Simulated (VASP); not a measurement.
# InSe: formation energy of a vacancy on the Se site, part 5 of 7

Aim: the formation energy and local structure of a vacancy on the Se site in InSe. The start is a cell from a database of measured crystal structures.

VASP 6.6.1, plane waves and PAW; the level of theory is named at each step.

So far. Step 5 (Reference Se): The run ended after 4 ionic steps, 0.000 eV below its first step, once forces and stress met EDIFFG = -0.02. Step 5 (Reference Se): Energy at zero smearing: -42.91538 eV.

The database entry behind the starting cell differs from later determinations by our own check (c about 1.7 % long), so it need not match the best structure at ambient conditions.

## Step 6: Reference In

This step: r2SCAN; plane waves and PAW (In) (VASP 6.6.1).

System of this step: In. Symmetry: I4/mmm, No. 139, tetragonal system. The conventional cell has a = 3.246 Å, b = 3.246 Å, c = 4.939 Å, α = 90.00°, β = 90.00°, γ = 90.00°. Nearest to In lie 12 In at 3.25 to 3.37 Å.

In is not exchanged here; its energy serves the host's formation enthalpy.

INCAR reads:

```
SYSTEM = In
PREC = Normal
ENCUT = 300
EDIFF = 1E-05
NELM = 120
ISMEAR = 1
SIGMA = 0.1
LREAL = Auto
ALGO = Normal
METAGGA = R2SCAN
LASPH = .TRUE.
NBANDS = 7
LORBIT = 11
LWAVE = .FALSE.
LCHARG = .FALSE.
KPAR = 4
IBRION = 2
NSW = 25
ISIF = 3
EDIFFG = -0.02
POTIM = 0.4
```

POSCAR reads:

```
In
1.0
   -1.6228100628      1.6228100628      2.4694200000
    1.6228100628     -1.6228100628      2.4694200000
    1.6228100628      1.6228100628     -2.4694200000
In
1
Direct
    0.0000000000      0.0000000000      0.0000000000
```

KPOINTS reads:

```
Automatic mesh
0
Gamma
11 11 11
0 0 0
```

Potentials, in the order of the species: In (PBE family, release 64).

On the command line:

```
> mpirun -np 4 vasp_std
```

The log of the run:

```text
[banner, memory and clock lines left out]
running    4 mpi-ranks, on    1 nodes
 distrk:  each k-point on    1 cores,    4 groups
 distr:  one band on    1 cores,    1 groups

 POSCAR found type information on POSCAR In
 POSCAR found :  1 types and       1 ions
 [... a notice as in an earlier step ...]

 [... a notice as in an earlier step ...]

 LDA part: xc-table for (None), standard interpolation
 POSCAR, INCAR and KPOINTS ok, starting setup
 FFT: planning ... GRIDC
 FFT: planning ... GRID_SOFT
 FFT: planning ... GRID
 WAVECAR not read
 entering main loop
       N       E                     dE             d eps       ncg     rms          rms(c)
DAV:   1    -0.208349250943E+02   -0.20835E+02   -0.63165E+02  1855   0.162E+02
DAV:   2    -0.225571475765E+02   -0.17222E+01   -0.16426E+01  2345   0.192E+01
DAV:   3    -0.225694721951E+02   -0.12325E-01   -0.12322E-01  2233   0.175E+00
DAV:   4    -0.225694841956E+02   -0.12000E-04   -0.12000E-04  2695   0.617E-02
DAV:   5    -0.225694841996E+02   -0.39823E-08   -0.44066E-08  2289   0.811E-04    0.207E+00
DAV:   6    -0.225760370251E+02   -0.65528E-02   -0.22229E-02  2135   0.883E-01    0.126E+00
DAV:   7    -0.225809582115E+02   -0.49212E-02   -0.15975E-02  2177   0.580E-01    0.127E-01
DAV:   8    -0.225812052487E+02   -0.24704E-03   -0.30571E-04  2611   0.102E-01    0.669E-02
DAV:   9    -0.225812695974E+02   -0.64349E-04   -0.11616E-04  2359   0.579E-02    0.495E-03
DAV:  10    -0.225812723142E+02   -0.27167E-05   -0.26701E-06  1582   0.849E-03
   1 F= -.22581272E+02 E0= -.22581405E+02  d E =-.225813E+02
 curvature:   0.00 expect dE= 0.000E+00 dE for cont linesearch  0.000E+00
 trial: gam= 0.00000 g(F)=  0.147E-64 g(S)=  0.672E-03 ort = 0.000E+00 (trialstep = 0.100E+01)
 search vector abs. value=  0.672E-03
 bond charge predicted
       N       E                     dE             d eps       ncg     rms          rms(c)
DAV:   1    -0.225816882702E+02   -0.41867E-03   -0.41021E-03  2457   0.198E-01    0.650E-02
DAV:   2    -0.225816918693E+02   -0.35991E-05   -0.81065E-05  2072   0.449E-02
   2 F= -.22581692E+02 E0= -.22581814E+02  d E =-.419555E-03
[...]
3 F= -.22581600E+02 E0= -.22581701E+02  d E =-.327864E-03
[...]
4 F= -.22581695E+02 E0= -.22581806E+02  d E =-.423130E-03
 curvature:  -0.56 expect dE=-0.376E-04 dE for cont linesearch -0.253E-04
 ZBRENT: bisectioning
 opt :   1.2887  next Energy=   -22.581736 (dE=-0.463E-03)
 bond charge predicted
       N       E                     dE             d eps       ncg     rms          rms(c)
DAV:   1    -0.225817011085E+02   -0.84818E-05   -0.28777E-04  2464   0.532E-02    0.171E-02
DAV:   2    -0.225817030315E+02   -0.19230E-05   -0.76776E-06  1540   0.149E-02
   5 F= -.22581703E+02 E0= -.22581820E+02  d E =-.430717E-03
 curvature:  -0.89 expect dE=-0.909E-05 dE for cont linesearch -0.176E-06
 trial: gam= 0.03246 g(F)=  0.117E-63 g(S)=  0.103E-04 ort =-0.116E-04 (trialstep = 0.106E+01)
 search vector abs. value=  0.102E-04
 reached required accuracy - stopping structural energy minimisation
```

It took 11 s on 4 MPI ranks of AMD EPYC 9R45, shared host; peak memory 0.34 GiB; 42 s of CPU time.

OUTCAR, selected parts (step 6):

```text
   k-points           NKPTS =    126   k-points in BZ     NKDIM =    126   number of bands    NBANDS=      7

   ENCUT  =  300.0 eV  22.05 Ry    4.70 a.u.   4.76  4.76  4.76*2*pi/ulx,y,z

   NELECT =       3.0000    total number of electrons

 E-fermi :   4.9609

 k-point     1 :       0.0000    0.0000    0.0000
  band No.  band energies     occupation
      1      -5.0848      2.00000
      2      16.0200      0.00000
      3      16.0200      0.00000
      4      16.2346      0.00000
      5      17.0418      0.00000
      6      18.1362      0.00000
    ...

  Total        0.0018991      0.0018991     -0.0160822      0.0000000     -0.0000000      0.0000000
  in kB        0.1157137      0.1157137     -0.9798807      0.0000000     -0.0000000      0.0000000
  external PRESSURE =      -0.2494845 kB  Pullay stress =       0.0000000 kB

 POSITION                                       TOTAL-FORCE (eV/Angst)
 -----------------------------------------------------------------------------------
     -0.00000      0.00000      0.00000         0.000000     -0.000000      0.000000
 -----------------------------------------------------------------------------------
    total drift:                                0.000000      0.000000     -0.000000

  FREE ENERGIE OF THE ION-ELECTRON SYSTEM (eV)
  ---------------------------------------------------
  free  energy   TOTEN  =       -22.5817030315 eV

  energy  without entropy=      -22.5820524971  energy(sigma->0) =      -22.58181952

[... 1 part as in an earlier step ...]

[... 15 further parts left out ...]
```

This run has no spin polarisation. Its electron count is odd, so without a moment it is a metal by construction. The k-mesh is coarse for a metal. The run keeps the 16 symmetry operations of its start, so it cannot find a distortion of lower symmetry.

Step by step:

```csv
step,energy less that of the first step (eV),largest force (eV/Å),pressure (GPa),volume (Å³)
1,0.0000,0.0000,0.45,26.01
2,-0.0004,0.0000,0.23,26.23
3,-0.0003,0.0000,-0.22,26.47
4,-0.0004,0.0000,-0.14,26.36
5,-0.0004,0.0000,-0.02,26.30
```

```csv
"conventional cell, symmetrised",before,after,change
a (Å),3.246,3.260,+0.4 %
b (Å),3.246,3.260,+0.4 %
c (Å),4.939,4.949,+0.2 %
volume (Å³/atom),26.01,26.30,+1.1 %
```

Final coordinates:

```cif
data_structure
_symmetry_space_group_name_H-M 'P 1'
_symmetry_Int_Tables_number 1
_cell_length_a 3.3817
_cell_length_b 3.3817
_cell_length_c 3.3817
_cell_angle_alpha 122.367
_cell_angle_beta 122.367
_cell_angle_gamma 85.947
_cell_volume 26.30
loop_
_atom_site_label
_atom_site_type_symbol
_atom_site_fract_x
_atom_site_fract_y
_atom_site_fract_z
_atom_site_occupancy
In1 In 0.00000 0.00000 0.00000 1
```

This step gave:

```
electrons                                       : 3
free energy (TOTEN)                             : -22.58 eV
energy at zero smearing                         : -22.58 eV
Fermi energy                                    : 4.961 eV
labelled metallic, from the levels on this mesh : yes
```

The run ended after 5 ionic steps, 0.000 eV below its first step, once forces and stress met EDIFFG = -0.02.

Energy at zero smearing: -22.58182 eV.

## Step 7: Relaxing the defect, charge 0

This step: r2SCAN; plane waves and PAW (In, Se) (VASP 6.6.1).

System of this step: In16Se15. The cell holds 31 atoms: 16 In and 15 Se. Cell: a = 8.105 Å, b = 8.105 Å, c = 17.338 Å, α = 90.0°, β = 90.0°, γ = 120.0°. It derives from InSe. Nearest the centre at fractional (0.333, 0.167, 0.403): In6 at 2.68 Å, In7 at 2.69 Å, In5 at 2.73 Å, Se18 at 4.05 Å, Se17 at 4.05 Å, Se19 at 4.05 Å, Se28 at 4.08 Å, Se30 at 4.08 Å.

Atoms within 3.3 Å of the defect's centre start slightly displaced, with symmetry off, so that a distortion can develop. The atoms relax at the host's fixed cell.

INCAR reads:

```
SYSTEM = In16Se15
PREC = Normal
ENCUT = 300
EDIFF = 1E-05
NELM = 120
ISMEAR = 0
SIGMA = 0.05
LREAL = Auto
ALGO = Normal
METAGGA = R2SCAN
LASPH = .TRUE.
NBANDS = 92
LORBIT = 11
LWAVE = True
LCHARG = .TRUE.
NCORE = 4
IBRION = 2
NSW = 50
ISIF = 2
EDIFFG = -0.03
POTIM = 0.4
MAXMIX = 40
ISYM = 0
```

POSCAR reads:

```
In16Se15
1.0
    8.1054385326      0.0000000000      0.0000000000
   -4.0527192664      7.0195156780      0.0000000000
    0.0000000000      0.0000000000     17.3381553479
In Se
16 15
Direct
    0.3333333300      0.1666666700      0.8304221700
    0.3333333300      0.6666666700      0.8304221700
    0.8333333300      0.1666666700      0.8304221700
    0.8333333300      0.6666666700      0.8304221700
    0.1575936800      0.3323982600      0.3282663800
    0.1627933600      0.8310072800      0.3298748800
    0.6704179500      0.3377888300      0.3301997700
    0.6666666700      0.8333333300      0.3304221700
    0.3333333300      0.1666666700      0.6695778300
    0.3333333300      0.6666666700      0.6695778300
    0.8333333300      0.1666666700      0.6695778300
    0.8333333300      0.6666666700      0.6695778300
    0.1666666700      0.3333333300      0.1695778300
    0.1666666700      0.8333333300      0.1695778300
    0.6666666700      0.3333333300      0.1695778300
    0.6666666700      0.8333333300      0.1695778300
    0.3333333300      0.6666666700      0.4034787500
    0.8333333300      0.1666666700      0.4034787500
    0.8333333300      0.6666666700      0.4034787500
    0.1666666700      0.3333333300      0.9034787500
    0.1666666700      0.8333333300      0.9034787500
    0.6666666700      0.3333333300      0.9034787500
    0.6666666700      0.8333333300      0.9034787500
    0.3333333300      0.1666666700      0.0965212500
    0.3333333300      0.6666666700      0.0965212500
    0.8333333300      0.1666666700      0.0965212500
    0.8333333300      0.6666666700      0.0965212500
    0.1666666700      0.3333333300      0.5965212500
    0.1666666700      0.8333333300      0.5965212500
    0.6666666700      0.3333333300      0.5965212500
    0.6666666700      0.8333333300      0.5965212500
```

KPOINTS reads:

```
Automatic mesh
0
Gamma
2 2 1
0 0 0
```

The projector-augmented-wave data sets are In and Se (PBE family, release 64).

On the command line:

```
> mpirun -np 4 vasp_std
```

The log of the run:

```text
[banner, memory and clock lines left out]
running    4 mpi-ranks, on    1 nodes
 distrk:  each k-point on    4 cores,    1 groups
 distr:  one band on    4 cores,    1 groups

 POSCAR found type information on POSCAR InSe
 POSCAR found :  2 types and      31 ions
 [... a notice as in an earlier step ...]

 LDA part: xc-table for (None), standard interpolation
 POSCAR, INCAR and KPOINTS ok, starting setup
 FFT: planning ... GRIDC
 FFT: planning ... GRID_SOFT
 FFT: planning ... GRID
 WAVECAR not read
 entering main loop
       N       E                     dE             d eps       ncg     rms          rms(c)
DAV:   1     0.106655621062E+03    0.10666E+03   -0.36750E+04   736   0.791E+02
DAV:   2    -0.539929595566E+03   -0.64659E+03   -0.62258E+03   888   0.165E+02
DAV:   3    -0.611587393178E+03   -0.71658E+02   -0.70615E+02   872   0.598E+01
DAV:   4    -0.613599192930E+03   -0.20118E+01   -0.19927E+01   896   0.106E+01
DAV:   5    -0.613657232759E+03   -0.58040E-01   -0.57955E-01   904   0.162E+00    0.175E+01
DAV:   6    -0.593513445076E+03    0.20144E+02   -0.13300E+01   856   0.894E+00    0.123E+01
DAV:   7    -0.593870791663E+03   -0.35735E+00   -0.44782E+00   864   0.434E+00    0.366E+00
DAV:   8    -0.593862137363E+03    0.86543E-02   -0.25938E-01   876   0.136E+00    0.152E+00
DAV:   9    -0.593878705023E+03   -0.16568E-01   -0.67805E-02   840   0.676E-01    0.475E-01
DAV:  10    -0.593880147550E+03   -0.14425E-02   -0.77146E-03   884   0.230E-01    0.226E-01
DAV:  11    -0.593880960662E+03   -0.81311E-03   -0.16604E-03   872   0.119E-01    0.686E-02
DAV:  12    -0.593881048271E+03   -0.87609E-04   -0.32712E-04   860   0.557E-02    0.244E-02
DAV:  13    -0.593881059243E+03   -0.10972E-04   -0.71861E-05   872   0.207E-02    0.146E-02
DAV:  14    -0.593881066176E+03   -0.69329E-05   -0.72444E-06   532   0.908E-03
   1 F= -.59388107E+03 E0= -.59388107E+03  d E =-.593881E+03
 curvature:   0.00 expect dE= 0.000E+00 dE for cont linesearch  0.000E+00
 trial: gam= 0.00000 g(F)=  0.602E-01 g(S)=  0.000E+00 ort = 0.000E+00 (trialstep = 0.100E+01)
 search vector abs. value=  0.602E-01
 bond charge predicted
       N       E                     dE             d eps       ncg     rms          rms(c)
DAV:   1    -0.593931694468E+03   -0.50635E-01   -0.42750E-01   744   0.144E+00    0.346E-01
DAV:   2    -0.593935216099E+03   -0.35216E-02   -0.29313E-02   912   0.390E-01    0.119E-01
DAV:   3    -0.593935322943E+03   -0.10684E-03   -0.16470E-03   896   0.955E-02    0.806E-02
DAV:   4    -0.593935289740E+03    0.33203E-04   -0.13848E-04   912   0.290E-02    0.430E-02
DAV:   5    -0.593935292566E+03   -0.28256E-05   -0.13432E-04   912   0.300E-02    0.160E-02
DAV:   6    -0.593935293965E+03   -0.13997E-05   -0.20794E-05   680   0.108E-02
   2 F= -.59393529E+03 E0= -.59393529E+03  d E =-.542278E-01
[... from here on, the cycles between the ionic steps are left out ...]
   3 F= -.59402797E+03 E0= -.59402797E+03  d E =-.146900E+00
   4 F= -.59403564E+03 E0= -.59403564E+03  d E =-.154577E+00
   5 F= -.59408590E+03 E0= -.59408590E+03  d E =-.502589E-01
   6 F= -.59413830E+03 E0= -.59413830E+03  d E =-.102658E+00
   7 F= -.59416843E+03 E0= -.59416843E+03  d E =-.301237E-01
   8 F= -.59418743E+03 E0= -.59418743E+03  d E =-.491321E-01
   9 F= -.59421931E+03 E0= -.59421931E+03  d E =-.318762E-01
  10 F= -.59423857E+03 E0= -.59423857E+03  d E =-.511403E-01
  11 F= -.59426179E+03 E0= -.59426179E+03  d E =-.232204E-01
  12 F= -.59426430E+03 E0= -.59426430E+03  d E =-.257298E-01
  13 F= -.59427001E+03 E0= -.59427001E+03  d E =-.570227E-02
  14 F= -.59427036E+03 E0= -.59427036E+03  d E =-.605539E-02
  15 F= -.59427190E+03 E0= -.59427190E+03  d E =-.154187E-02
  16 F= -.59427206E+03 E0= -.59427206E+03  d E =-.170442E-02
  17 F= -.59427300E+03 E0= -.59427300E+03  d E =-.936416E-03
  18 F= -.59427304E+03 E0= -.59427304E+03  d E =-.975083E-03
 curvature:  -2.69 expect dE=-0.812E-03 dE for cont linesearch -0.828E-06
 trial: gam= 0.54730 g(F)=  0.302E-03 g(S)=  0.000E+00 ort =-0.180E-04 (trialstep = 0.263E+01)
 search vector abs. value=  0.598E-03
 bond charge predicted
       N       E                     dE             d eps       ncg     rms          rms(c)
DAV:   1    -0.594272745733E+03    0.29197E-03   -0.84618E-02   792   0.667E-01    0.119E-01
DAV:   2    -0.594273388088E+03   -0.64236E-03   -0.51547E-03   872   0.159E-01    0.537E-02
DAV:   3    -0.594273385585E+03    0.25036E-05   -0.10108E-04   912   0.282E-02    0.264E-02
DAV:   4    -0.594273381644E+03    0.39414E-05   -0.19417E-05   632   0.132E-02
  19 F= -.59427338E+03 E0= -.59427338E+03  d E =-.342927E-03
 trial-energy change:   -0.000343  1 .order   -0.000360   -0.000768    0.000049
 step:   2.4748(harm=  2.4748)  dis= 0.00457  next Energy=  -594.273400 (dE=-0.361E-03)
 reached required accuracy - stopping structural energy minimisation
 writing wavefunctions
```

Elapsed: 9.9 min, on 4 MPI ranks; peak memory 0.73 GiB.

From OUTCAR (step 7):

```text
   k-points           NKPTS =      4   k-points in BZ     NKDIM =      4   number of bands    NBANDS=     92

   NELECT =     138.0000    total number of electrons

 E-fermi :   2.2421

 k-point     1 :       0.0000    0.0000    0.0000
  band No.  band energies     occupation
    ...
     65       0.7816      2.00000
     66       0.8351      2.00000
     67       0.8356      2.00000
     68       1.1455      2.00000
     69       2.0059      2.00000
     70       3.2152      0.00000
     71       3.5634      0.00000
     72       3.5751      0.00000
     73       3.6837      0.00000
     74       3.6885      0.00000
    ...

  Total       -2.5397490     -2.6783433     -0.8096185     -0.0600532     -0.0070411      0.0283584
  in kB       -4.1249133     -4.3500101     -1.3149355     -0.0975350     -0.0114357      0.0460581
  external PRESSURE =      -3.2632863 kB  Pullay stress =       0.0000000 kB

 POSITION                                       TOTAL-FORCE (eV/Angst)
 -----------------------------------------------------------------------------------
      2.02631      1.16986     14.40826        -0.001028      0.000692      0.000397
      0.00027      4.67987     14.39076         0.000105      0.000169     -0.005457
      6.07914      1.16980     14.39091         0.000516      0.001531     -0.007707
      4.05280      4.67988     14.39083        -0.000758      0.001174     -0.006803
      0.24951      2.19191      5.78929         0.002890      0.008010     -0.005936
     -2.03131      6.18792      5.80232         0.003430     -0.008674     -0.002001
      3.76538      2.17307      5.79861         0.004100      0.003262     -0.001479
      2.02309      5.84503      5.74615        -0.002460     -0.002260      0.019808
      2.02532      1.17032     11.61831         0.020293     -0.008068     -0.006505
      0.00369      4.68135     11.59464         0.002365      0.004660     -0.006171
      6.07929      1.16566     11.59457        -0.004010     -0.002474     -0.002796
      4.04944      4.68204     11.59472        -0.002797      0.000912     -0.006621
      0.07987      2.29166      2.94317        -0.001680      0.001532      0.005513
     -2.02896      5.94296      2.95987         0.001894      0.003255      0.012654
      3.96852      2.29159      2.95487        -0.004234     -0.001017      0.010910
      2.02413      5.84727      2.99049        -0.001201     -0.000894      0.009102
     -0.04654      4.66204      6.88021         0.004703     -0.003468     -0.003534
      6.07063      1.21108      6.87959         0.001901     -0.002666      0.003465
      4.09228      4.65491      6.87021        -0.013207      0.003139      0.008666
     -0.00471      2.34276     15.66289        -0.000684      0.000243     -0.007498
     -2.02621      5.84413     15.66271        -0.000279      0.000438     -0.006387
      4.05744      2.34268     15.66250        -0.000621      0.000297     -0.006299
      2.02651      5.84990     15.66402        -0.000532     -0.001950     -0.004130
      2.02572      1.16776      1.51556        -0.003779     -0.002543      0.002736
[...]
-----------------------------------------------------------------------------------
    total drift:                                0.012413     -0.011676     -0.024758

  FREE ENERGIE OF THE ION-ELECTRON SYSTEM (eV)
  ---------------------------------------------------
  free  energy   TOTEN  =      -594.2733816435 eV

  energy  without entropy=     -594.2733816435  energy(sigma->0) =     -594.27338164

[... 4 parts as in an earlier step ...]

[... 8 further parts left out ...]
```

The steps of the relaxation:

```csv
step,energy less that of the first step (eV),largest force (eV/Å)
1,0.0000,0.6696
2,-0.0542,0.5757
3,-0.1469,0.4214
4,-0.1546,0.4433
5,-0.2048,0.3868
6,-0.2572,0.3246
7,-0.2874,0.2439
8,-0.3064,0.2429
9,-0.3382,0.1912
10,-0.3575,0.1911
11,-0.3807,0.1220
12,-0.3832,0.1168
13,-0.3889,0.0929
14,-0.3893,0.1123
15,-0.3908,0.0438
16,-0.3910,0.0674
17,-0.3919,0.0328
18,-0.3920,0.0368
19,-0.3923,0.0228
```

The atoms that moved most (Å):

```csv
atom,dx,dy,dz,length
In7,-0.300,-0.198,0.074,0.367
In6,0.017,0.355,0.083,0.365
In5,0.319,-0.141,0.098,0.363
Se24,-0.001,-0.002,-0.158,0.158
Se19,0.040,-0.025,-0.125,0.134
Se17,-0.047,-0.018,-0.115,0.126
Se18,-0.008,0.041,-0.116,0.123
In15,-0.084,-0.048,0.015,0.098
```

Final coordinates:

```cif
data_structure
_symmetry_space_group_name_H-M 'P 1'
_symmetry_Int_Tables_number 1
_cell_length_a 8.1054
_cell_length_b 8.1054
_cell_length_c 17.3382
_cell_angle_alpha 90.000
_cell_angle_beta 90.000
_cell_angle_gamma 120.000
_cell_volume 986.48
loop_
_atom_site_label
_atom_site_type_symbol
_atom_site_fract_x
_atom_site_fract_y
_atom_site_fract_z
_atom_site_occupancy
In1 In 0.33332 0.16666 0.83101 1
In2 In 0.33338 0.66669 0.83001 1
In3 In 0.83333 0.16665 0.83001 1
In4 In 0.83336 0.66669 0.83001 1
In5 In 0.18691 0.31226 0.33390 1
In6 In 0.19015 0.88153 0.33466 1
In7 In 0.61934 0.30957 0.33444 1
In8 In 0.66594 0.83268 0.33142 1
In9 In 0.33323 0.16672 0.67010 1
In10 In 0.33391 0.66691 0.66874 1
In11 In 0.83306 0.16606 0.66873 1
In12 In 0.83310 0.66700 0.66874 1
In13 In 0.17309 0.32647 0.16975 1
In14 In 0.17300 0.84663 0.17071 1
In15 In 0.65284 0.32646 0.17043 1
In16 In 0.66623 0.83300 0.17248 1
Se17 Se 0.32633 0.66415 0.39682 1
Se18 Se 0.83522 0.17253 0.39679 1
Se19 Se 0.83645 0.66314 0.39625 1
Se20 Se 0.16629 0.33375 0.90338 1
Se21 Se 0.16630 0.83255 0.90337 1
Se22 Se 0.66745 0.33374 0.90335 1
Se23 Se 0.66671 0.83338 0.90344 1
Se24 Se 0.33310 0.16636 0.08741 1
Se25 Se 0.33045 0.66564 0.10134 1
Se26 Se 0.83382 0.16876 0.10138 1
Se27 Se 0.83443 0.66525 0.10158 1
Se28 Se 0.16730 0.33266 0.59593 1
Se29 Se 0.16731 0.83457 0.59591 1
Se30 Se 0.66544 0.33273 0.59593 1
Se31 Se 0.66668 0.83332 0.59558 1
```

This step gave:

```yaml
electronic_cycles: 105
electrons: 138
free_energy_toten: -594.2734 eV
fermi_energy: 2.242 eV
```

(Part 5 of 7 ends here.)

[Lines on the potential files, build, host, timing and source positions are cut from VASP's logs without a mark.]

[Logs are printed without paths, hosts, clocks, repeated set-up lines and the standing remarks that a program may print on its own settings, such as how far it seeks lower states.]

[Hosts, paths, dates, database ids (printed as entryN), source tags and the programs' standing remarks are cut or masked in the printed files.]

[In band tables of VASP the shares of atoms and orbitals are scaled to a sum of 1 inside the atoms' spheres.]

[Runs that stopped without an error message from VASP are left out.]
